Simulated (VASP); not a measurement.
# Rb2PdC2 (P-3m1) in VASP: single point with r2SCAN

Aim: the single point of Rb2PdC2 with r2SCAN.

Program: VASP 6.6.1. These are calculated values, not measurements. Logs are shortened: lines on timing, memory, paths and dates and some standing lists are left out, and cuts for length are marked.

**1. The cell of the first run**

It takes space group P-3m1 (No. 164, trigonal). Conventional cell: a = 5.385 Å, b = 5.385 Å, c = 5.269 Å, α = 90.00°, β = 90.00°, γ = 120.00°. Rb (site symmetry 3m) has 6 C at 3.15 to 3.58 Å and 3 Pd at 3.45 Å and 3 Rb at 3.86 Å within 4.1 Å. Within 2.7 Å of Pd (site symmetry -3m) lie 2 C at 2.00 Å. C (site symmetry 3m) has 1 C at 1.26 Å within 1.7 Å.

**2. Single point, r2SCAN**

POSCAR

```
Rb2PdC2
1.0
    5.3845579403      0.0000000000      0.0000000000
   -2.6922789701      4.6631639644      0.0000000000
    0.0000000000      0.0000000000      5.2694993272
Rb Pd C
2 1 2
Direct
    0.3333333333      0.6666666667      0.2835132242
    0.6666666667      0.3333333333      0.7164867758
    0.0000000000      0.0000000000      0.0000000000
    0.0000000000      0.0000000000      0.3802217343
    0.0000000000      0.0000000000      0.6197782657
```

INCAR.step1

```
ALGO = Normal ; EDIFF = 1E-5
ENCUT = 770 ; GGA = PE
GGA_COMPAT = F ; ISMEAR = 0
LASPH = T ; LCHARG = F
LREAL = F ; LWAVE = T
NBANDS = 30 ; NELM = 120
PREC = Accurate ; SIGMA = 0.02
```

INCAR.step2

```
ALGO = Normal ; EDIFF = 1E-6
ENCUT = 770 ; GGA_COMPAT = F
ISIF = 2 ; ISMEAR = 0
ISTART = 1 ; LASPH = T
LCHARG = F ; LMIXTAU = T
LREAL = F ; LWAVE = F
METAGGA = R2SCAN ; NBANDS = 30
NELM = 120 ; PREC = Accurate
SIGMA = 0.02
```

KPOINTS

```
k-points
0
Gamma
  6 6 6
```

Potentials or basis: VASP PAW PBE potentials, release 64 (Rb_sv, Pd_sv_GW, C).

The run is started by

```sh
cat potpaw_PBE.64/Rb_sv/POTCAR potpaw_PBE.64/Pd_sv_GW/POTCAR potpaw_PBE.64/C/POTCAR > POTCAR
cp INCAR.step1 INCAR
mpirun -np 1 vasp_std > vasp.out
cp INCAR.step2 INCAR
mpirun -np 1 vasp_std > vasp.out
```

OUTCAR:

```text
EDIFF = 1E-6
   ENCUT = 770
   ISIF = 2
   ISMEAR = 0
   ISTART = 1
   LASPH = T
   LREAL = F
   METAGGA = R2SCAN
   NELM = 120
   PREC = Accurate

 ion  position               nearest neighbor table
   1  0.333  0.667  0.284-   4 3.15   4 3.15   4 3.15   3 3.45   3 3.45   3 3.45   5 3.58   5 3.58
                             5 3.58   2 3.86   2 3.86   2 3.86   2 4.31   2 4.31   2 4.31
   2  0.667  0.333  0.716-   5 3.15   5 3.15   5 3.15   3 3.45   3 3.45   3 3.45   4 3.58   4 3.58
                             4 3.58   1 3.86   1 3.86   1 3.86   1 4.31   1 4.31   1 4.31
   3  0.000  0.000  0.000-   4 2.00   5 2.00   1 3.45   2 3.45   1 3.45   2 3.45   2 3.45   1 3.45

   4  0.000  0.000  0.380-   5 1.26   3 2.00   1 3.15   1 3.15   1 3.15   2 3.58   2 3.58   2 3.58

   5  0.000  0.000  0.620-   4 1.26   3 2.00   2 3.15   2 3.15   2 3.15   1 3.58   1 3.58   1 3.58

  LATTYP: Found a hexagonal cell.
 ALAT       =     5.3845579403
 C/A-ratio  =     0.9786317439

  Lattice vectors:

 A1 = (   5.3845579403,   0.0000000000,   0.0000000000)
 A2 = (  -2.6922789701,   4.6631639644,   0.0000000000)
 A3 = (   0.0000000000,   0.0000000000,   5.2694993272)

Analysis of symmetry for initial positions (statically):
=====================================================================
 Subroutine PRICEL returns:
 Original cell was already a primitive cell.

 Routine SETGRP: Setting up the symmetry group for a
 hexagonal supercell.

 Subroutine GETGRP returns: Found 12 space group operations
 (whereof 12 operations were pure point group operations)
 out of a pool of 24 trial point group operations.

The static configuration has the point symmetry D_3d.

Analysis of symmetry for dynamics (positions and initial velocities):
=====================================================================
 Subroutine PRICEL returns:
 Original cell was already a primitive cell.

 Routine SETGRP: Setting up the symmetry group for a
 hexagonal supercell.

 Subroutine GETGRP returns: Found 12 space group operations
 (whereof 12 operations were pure point group operations)
 out of a pool of 24 trial point group operations.

The dynamic configuration has the point symmetry D_3d.

 Subroutine INISYM returns: Found 12 space group operations
 (whereof 12 operations are pure point group operations),
 and found     1 'primitive' translations

----------------------------------------------------------------------------------------

                                     Primitive cell
[... 99 lines left out ...]
   EDIFFG = 0.1E-04   stopping-criterion for IOM
   NSW    =      0    number of steps for IOM
   IBRION =     -1    ionic relax: 0-MD 1-quasi-New 2-CG
   NFREE  =      0    steps in history (QN), initial steepest desc. (CG)
   ISIF   =      2    stress and relaxation
   ISYM   =      2    0-nonsym 1-usesym 2-fastsym
   POTIM  = 0.5000    time-step for ionic-motion
   TEBEG  =    0.0;   TEEND  =   0.0 temperature during run
   PSTRESS=    0.0 pullay stress
   NELECT =      44.0000    total number of electrons
   NUPDOWN=      -1.0000    fix difference up-down
   EMIN   =  10.00;   EMAX   =-10.00  energy-range for DOS
   EFERMI =   0.00;   METHOD = LEGACY
   ISMEAR =     0;   SIGMA  =   0.02  broadening in eV -4-tet -1-fermi 0-gaus
   EFERMI_NEDOS =   21; number of points for ismear=-14 and -15
   IALGO  =     38    algorithm
   IMIX   =      4    mixing-type and parameters
     AMIX     =   0.40;   BMIX     =  1.00
     AMIX_MAG =   1.60;   BMIX_MAG =  1.00
  volume/ion in A,a.u.               =      26.46       178.58
  Fermi-wavevector in a.u.,A,eV,Ry     =   1.134207  2.143341 17.502885  1.286426
  Thomas-Fermi vector in A             =   2.270911
   LORBIT       =      0    0 simple, 1 ext, 2 COOP (PROOUT), +10 PAW based schemes
   METAGGA = R2SCAN    functional components
   LHFCALC =     F    Hartree Fock is set to
   AEXX    =    0.0000 exact exchange contribution
   IVDW    =     0    specifies the selected vdW correction
   LEPSILON=     F    determine dielectric tensor
   LRPA    =     F    only Hartree local field effects (RPA)
 non-spin polarized calculation
 Gauss-broadening in eV      SIGMA  =   0.02
  energy-cutoff  :      770.00
  volume of cell :      132.31
 maximum number of plane-waves:      6438
 NGX is ok and might be reduce to    50
   NGX = 25   NGY = 25   NGZ = 23

 number of electron      43.9999997 magnetization

 Free energy of the ion-electron system (eV)
  ---------------------------------------------------
  ext. energy  EPLUGINS =         0.00000000
  ---------------------------------------------------
  free energy    TOTEN  =       -69.44048810 eV

  energy without entropy =      -69.44048810  energy(sigma->0) =      -69.44048810

 E-fermi :   1.1863     XC(G=0):  -8.6151

 val. band max:        1.0759968462   @ k =   0.5000   0.0000   0.5000
 cond. band min:       2.8024829661   @ k =   0.5000   0.0000   0.5000
 fundamental gap:      1.7264861199
 Fermi energy:         1.1863333462

 k-point     1 :       0.0000    0.0000    0.0000
  band No.  band energies     occupation
      1     -84.3482      2.00000
      2     -49.5347      2.00000
      3     -49.1246      2.00000
      4     -49.1246      2.00000
      5     -26.8766      2.00000
      6     -26.7963      2.00000
[... 781 lines left out ...]
     29       7.3442      0.00000
     30       7.7717      0.00000

 [... further k-points ...]

------------------------ aborting loop because EDIFF is reached ----------------------------------------

  FORCE on cell =-STRESS in cart. coord.  units (eV):
  Direction    XX          YY          ZZ          XY          YZ          ZX
  --------------------------------------------------------------------------------------
  -------------------------------------------------------------------------------------
  Total       -0.0242854     -0.0242854      0.0588576     -0.0000000      0.0000000     -0.0000000
  in kB       -0.2940731     -0.2940731      0.7127100     -0.0000000      0.0000000     -0.0000000
  external PRESSURE =       0.0415213 kB  Pullay stress =       0.0000000 kB

 VOLUME and BASIS-vectors are now :
 -----------------------------------------------------------------------------
  energy-cutoff  :      770.00
  volume of cell :      132.31
      direct lattice vectors                 reciprocal lattice vectors
     5.384557940  0.000000000  0.000000000     0.185716267  0.107223337  0.000000000
    -2.692278970  4.663163964  0.000000000     0.000000000  0.214446673  0.000000000
     0.000000000  0.000000000  5.269499327     0.000000000  0.000000000  0.189771350

 POSITION                                       TOTAL-FORCE (eV/Angst)
 -----------------------------------------------------------------------------------
     -0.00000      3.10878      1.49397        -0.000000      0.000000     -0.000204
      2.69228      1.55439      3.77553         0.000000     -0.000000      0.000204
      0.00000      0.00000      0.00000        -0.000000      0.000000      0.000000
      0.00000      0.00000      2.00358        -0.000000      0.000000     -0.158131
      0.00000      0.00000      3.26592        -0.000000      0.000000      0.158131
 -----------------------------------------------------------------------------------
    total drift:                                0.000000      0.000000     -0.000000

  FREE ENERGIE OF THE ION-ELECTRON SYSTEM (eV)
  ---------------------------------------------------
  free  energy   TOTEN  =       -69.4404881030 eV

  energy  without entropy=      -69.4404881030  energy(sigma->0) =      -69.44048810
```

OUTCAR.step1:

```text
EDIFF = 1E-5
   ENCUT = 770
   GGA = PE
   ISMEAR = 0
[... 1030 lines left out ...]
      2.69228      1.55439      3.77553        -0.000000      0.000000      0.024450
      0.00000      0.00000      0.00000        -0.000000      0.000000      0.000000
      0.00000      0.00000      2.00358         0.000000     -0.000000     -0.586574
      0.00000      0.00000      3.26592        -0.000000      0.000000      0.586574
 -----------------------------------------------------------------------------------
    total drift:                                0.000000      0.000000     -0.000000

  FREE ENERGIE OF THE ION-ELECTRON SYSTEM (eV)
  ---------------------------------------------------
  free  energy   TOTEN  =       -23.9507394059 eV

  energy  without entropy=      -23.9507394059  energy(sigma->0) =      -23.95073941
```

OSZICAR.step1:

```text
N       E                     dE             d eps       ncg     rms          rms(c)
DAV:   1     0.542489275052E+03    0.54249E+03   -0.25577E+04  2048   0.188E+03
DAV:   2     0.389411074963E+02   -0.50355E+03   -0.47726E+03  2744   0.602E+02
DAV:   3    -0.256832654937E+02   -0.64624E+02   -0.63425E+02  3176   0.174E+02
DAV:   4    -0.308686237569E+02   -0.51854E+01   -0.51458E+01  3082   0.491E+01
DAV:   5    -0.311257311520E+02   -0.25711E+00   -0.25644E+00  3394   0.107E+01    0.315E+01
DAV:   6    -0.277905577645E+02    0.33352E+01   -0.11891E+02  3448   0.796E+01    0.267E+01
DAV:   7    -0.241420787012E+02    0.36485E+01   -0.13394E+01  3264   0.494E+01    0.213E+01
DAV:   8    -0.242210662036E+02   -0.78988E-01   -0.53256E+00  3688   0.226E+01    0.428E+00
DAV:   9    -0.239619395900E+02    0.25913E+00   -0.25049E+00  3344   0.168E+01    0.157E+00
DAV:  10    -0.239458261377E+02    0.16113E-01   -0.15503E-01  3222   0.419E+00    0.740E-01
DAV:  11    -0.239495648705E+02   -0.37387E-02   -0.16063E-02  2514   0.674E-01    0.523E-01
DAV:  12    -0.239506423216E+02   -0.10775E-02   -0.23343E-03  2958   0.317E-01    0.108E-01
DAV:  13    -0.239506984669E+02   -0.56145E-04   -0.10080E-03  3196   0.313E-01    0.195E-02
DAV:  14    -0.239507384943E+02   -0.40027E-04   -0.11426E-04  2434   0.584E-02    0.441E-02
DAV:  15    -0.239507394059E+02   -0.91155E-06   -0.14355E-05  2160   0.445E-02
   1 F= -.23950739E+02 E0= -.23950739E+02  d E =-.254999E-29
```

Run time: 15 min. Hardware: 1 thread of Intel Xeon Platinum 8259CL at 2.50GHz (Skylake/Cascade Lake), shared host; peak memory 0.58 GiB.

Results:

```
Free energy            : -69.4405 eV
Pressure               : 0.0 GPa
Largest force          : 0.158 eV/Å
Band gap on the k mesh : 1.73 eV
```

Forces in eV/Å, atoms in the order of the input:
```
Rb   0.000  0.000  0.000
Rb   0.000  0.000  0.000
Pd   0.000  0.000  0.000
C    0.000  0.000 -0.158
C    0.000  0.000  0.158
```

Caveat: the PAW data sets were made with another functional, which shifts forces and pressure a little. r2SCAN opens gaps a little over a GGA but as a rule still falls short of measured ones.
